## White tin: two bond lengths from EXAFS and from relaxed cells

The crudest calculation in this set gives one of the two bond lengths of white tin better than its careful counterpart. With PBE on a coarse mesh the longer Sn–Sn distance is 3.192 Å, against 3.18 Å measured; with a denser mesh, a higher cutoff and a fuller dataset it moves away, to 3.229 Å. The same crude run has the largest error of all for the shorter distance.

### What was measured

The distances come from "Metallic tin quantum sheets confined in graphene toward high-efficiency carbon dioxide electroreduction" (2016, doi:10.1038/ncomms12697), where bulk tin served as the reference for graphene-covered quantum sheets. Tin oxide layers were reduced in hydrogen at 500 °C, well above tin's melting point (about 230 °C, recalled), so the metal probably froze from the melt and size-induced strain is unlikely. The powder was pressed with graphite and measured under ambient conditions, taken here as room temperature.

| quantity, as the paper describes it | measured | unit | conditions | method | source |
| --- | --- | --- | --- | --- | --- |
| bond length: Sn-Sn first shell, 4 neighbours | 3.02 | Å | room temperature | Sn K-edge EXAFS fit | this paper |
| bond length: Sn-Sn second shell, 2 neighbours | 3.18 | Å | room temperature | Sn K-edge EXAFS fit | this paper |

Both values are fitted, not read from a peak. The two shells lie only 0.16 Å apart, close to what such a spectrum can separate, and their neighbour numbers, exactly 4.0 and 2.0, look fixed. The nanoparticles and the interior of the quantum sheets return the same two distances; at the sheets' surface both are 0.01 Å shorter. The constant spacing may mean that the fit leaned on the crystal structure, so the second distance may not be fully independent evidence. The paper states no uncertainty for either distance; roughly 0.01 to 0.02 Å is usual for this method (recalled).

### Plan

In white tin the atoms sit on sites fixed by symmetry, so relaxing the cell settles everything:

$$d_1=\sqrt{a^2/4+c^2/16},\qquad d_2=c.$$

The short bond follows mainly $a$; the long one is $c$ itself. Semilocal density functionals suit this task. LDA was expected to bind too tightly and PBE too weakly, while PBEsol and AM05 were designed with solids in mind. D3(BJ) adds pairwise dispersion to PBE, and r2SCAN tests a more elaborate functional at higher cost: its two relaxations took about 33 CPU minutes, against 8 for PBE on the same processor type, with 73 and 50 electronic iterations. HSE06 and RPBE relaxations were planned but did not finish in time.

The PBEsol relaxation in VASP shows the set-up. `GGA = PS` selects the functional and `ISIF = 3` frees the cell as well as the atoms.

Input:

```
=== INCAR ===
PREC     = Accurate       # precision mode
ENCUT    = 600            # plane-wave cutoff, eV
EDIFF    = 1E-6           # SCF threshold, eV
ISMEAR   = 0              # smearing method
SIGMA    = 0.03           # smearing width, eV
LREAL    = False          # projectors in reciprocal space
LASPH    = True           # aspherical terms in the spheres
NELM     = 80             # most SCF steps
ALGO     = Normal         # electronic algorithm
ISIF     = 3              # what is computed and relaxed
LWAVE    = False          # write WAVECAR
LCHARG   = False          # write CHGCAR
GGA      = PS             # functional
IBRION   = 2              # ionic algorithm
NSW      = 90             # ionic steps
EDIFFG   = -0.01          # ionic threshold
=== KPOINTS ===
regular mesh
0
Gamma
  12 12 12
=== POSCAR ===
Sn
1.0
   -2.9196440750      2.9196440750      1.5938000000
    2.9196440750     -2.9196440750      1.5938000000
    2.9196440750      2.9196440750     -1.5938000000
Sn
2
Direct
    0.0000000000      0.0000000000      0.0000000000
    0.7500000000      0.2500000000      0.5000000000
=== PAW datasets ===
Sn_d (PBE set)
```

Run as:

```
mpirun -np 1 vasp_std > vasp.out
```

Output ([...] marks what is left out):

```
--- OSZICAR ---
   1 F= -.85209677E+01 E0= -.85206691E+01  d E =-.852097E+01
   2 F= -.85222588E+01 E0= -.85219689E+01  d E =-.129107E-02
   3 F= -.85223473E+01 E0= -.85220487E+01  d E =-.137961E-02
   4 F= -.85223472E+01 E0= -.85220479E+01  d E =-.137954E-02
   5 F= -.85224958E+01 E0= -.85222461E+01  d E =-.148569E-03
   6 F= -.85225140E+01 E0= -.85222764E+01  d E =-.166807E-03
--- OUTCAR ---
The static configuration has the point symmetry D_2d.
 Subroutine INISYM returns: Found 16 space group operations
 Found    163 irreducible k-points:
   k-points           NKPTS =    163   k-points in BZ     NKDIM =    163   number of bands    NBANDS=     18
[...]
  in kB        0.1800680      0.1800680     -0.0770698      0.0000000      0.0000000      0.0000000
  external PRESSURE =       0.0943554 kB  Pullay stress =       0.0000000 kB
[...]
 VOLUME and BASIS-vectors are now :
  energy-cutoff  :      600.00
  volume of cell :       53.69
      direct lattice vectors                 reciprocal lattice vectors
    -2.913648045  2.913648045  1.581126583     0.000000000  0.171606176  0.316230215
     2.913648045 -2.913648045  1.581126583     0.171606176  0.000000000  0.316230215
     2.913648045  2.913648045 -1.581126583     0.171606176  0.171606176  0.000000000
[...]
 POSITION                                       TOTAL-FORCE (eV/Angst)
      0.00000      0.00000      0.00000         0.000000     -0.000000     -0.000000
      0.00000      2.91365      0.79056        -0.000000      0.000000      0.000000
[...]
  FREE ENERGIE OF THE ION-ELECTRON SYSTEM (eV)
  free  energy   TOTEN  =        -8.5225140443 eV
  energy  without entropy=       -8.5220387864  energy(sigma->0) =       -8.52227642
[...]
 reached required accuracy - stopping structural energy minimisation
[...]
```

Time: 3.2 min of wall time (3.2 min of CPU time) on 1 MPI rank of Intel Xeon 6975P-C (Granite Rapids), shared host; peak memory 0.33 GiB.

The run reports that it reached the required accuracy. Doubling the last component of a final lattice vector gives $c$ = 3.162 Å, and the second atom's position lies 3.019 Å from the first. A restart from this cell stopped after one ionic step with the same distances.

The energy lines carry a warning. The whole relaxation shortened $c$ from 3.19 to 3.16 Å, yet gained only about 1.5 meV per two-atom cell. On so flat a surface, small sampling errors can shift the lengths.

### Comparison

| quantity | level | computed | measured | computed − measured |
| --- | --- | --- | --- | --- |
| Sn–Sn bond, four nearest (Å) | PBE, coarse k mesh, 300 eV | 3.082 | 3.02 | +0.062 (+2.1 %) |
|  | LDA | 2.994 |  | −0.026 (−0.8 %) |
|  | PBE | 3.073 |  | +0.053 (+1.7 %) |
|  | PBE+D3(BJ) | 3.031 |  | +0.011 (+0.4 %) |
|  | PBEsol | 3.019 |  | −0.001 (0.0 %) |
|  | r2SCAN | 3.046 |  | +0.026 (+0.9 %) |
|  | AM05 | 3.017 |  | −0.003 (−0.1 %) |
| Sn–Sn distance, next two (Å) | PBE, coarse k mesh, 300 eV | 3.192 | 3.18 | +0.012 (+0.4 %) |
|  | LDA | 3.133 |  | −0.047 (−1.5 %) |
|  | PBE | 3.229 |  | +0.049 (+1.5 %) |
|  | PBE+D3(BJ) | 3.176 |  | −0.004 (−0.1 %) |
|  | PBEsol | 3.162 |  | −0.018 (−0.6 %) |
|  | r2SCAN | 3.190 |  | +0.010 (+0.3 %) |
|  | AM05 | 3.163 |  | −0.017 (−0.6 %) |

All levels except the coarse one use a 12×12×12 mesh, 600 eV and datasets that treat tin's d electrons as valence (LDA with its own set). The coarse run uses 6×6×6, 300 eV and the smaller dataset.

### Hits and misses

The coarse run's good value for $c$ is a cancellation. Its volume exceeds that of the reference cell, a median of database entries, by 4.5 %, almost as much as the 4.9 % of the finer PBE run, but its shape is wrong: $c/a$ is roughly 1.8 % below that of the reference. On the dense mesh the ratio stays within roughly 0.7 % of the reference with every functional. Mesh, cutoff and dataset all changed together, so the numbers do not say which of them distorted the cell.

The mesh is a natural suspect, because tin came out metallic at every level while the mesh and the narrow 0.03 eV smearing had been chosen for a semiconductor. The dense-mesh values may still carry some of this error. Repeating the PBEsol relaxation with a still denser mesh and a broader smearing suited to metals would show how much.

Temperature is also missing from the calculations. White tin expands about twice as much along $c$ as across it (recalled); from the static lattice to room temperature this should add, as a rough estimate, 0.01 Å to the short bond and 0.02 Å to the long one. That has the sign and size of the PBEsol and AM05 shortfalls in $c$, but it would also leave their short bonds slightly long, within the usual error of the fit. For LDA it would remove only part of the deficit. For PBE, already about 0.05 Å too long in both distances, it makes matters worse, as it does for r2SCAN, whose excess is smaller.

PBE+D3(BJ) comes within about 0.01 Å of both distances as computed; with the thermal estimate added it would be about 0.02 Å too long in both. The close match does not establish dispersion as the missing ingredient, since pairwise terms ignore the screening in a metal and any added attraction would shorten PBE's bonds. Spin–orbit coupling, not switched on in the printed input, should matter much less here than the choice of functional.

### Verdict

PBEsol, AM05 and PBE+D3(BJ) reproduce both distances within 0.02 Å, and neither the measurement nor the sampling allows a ranking among them. PBE is clearly too long. As computed, LDA is too short and r2SCAN moderately too long; the rough thermal shift would shrink LDA's miss and enlarge that of r2SCAN, so these two cannot be ranked against each other either.
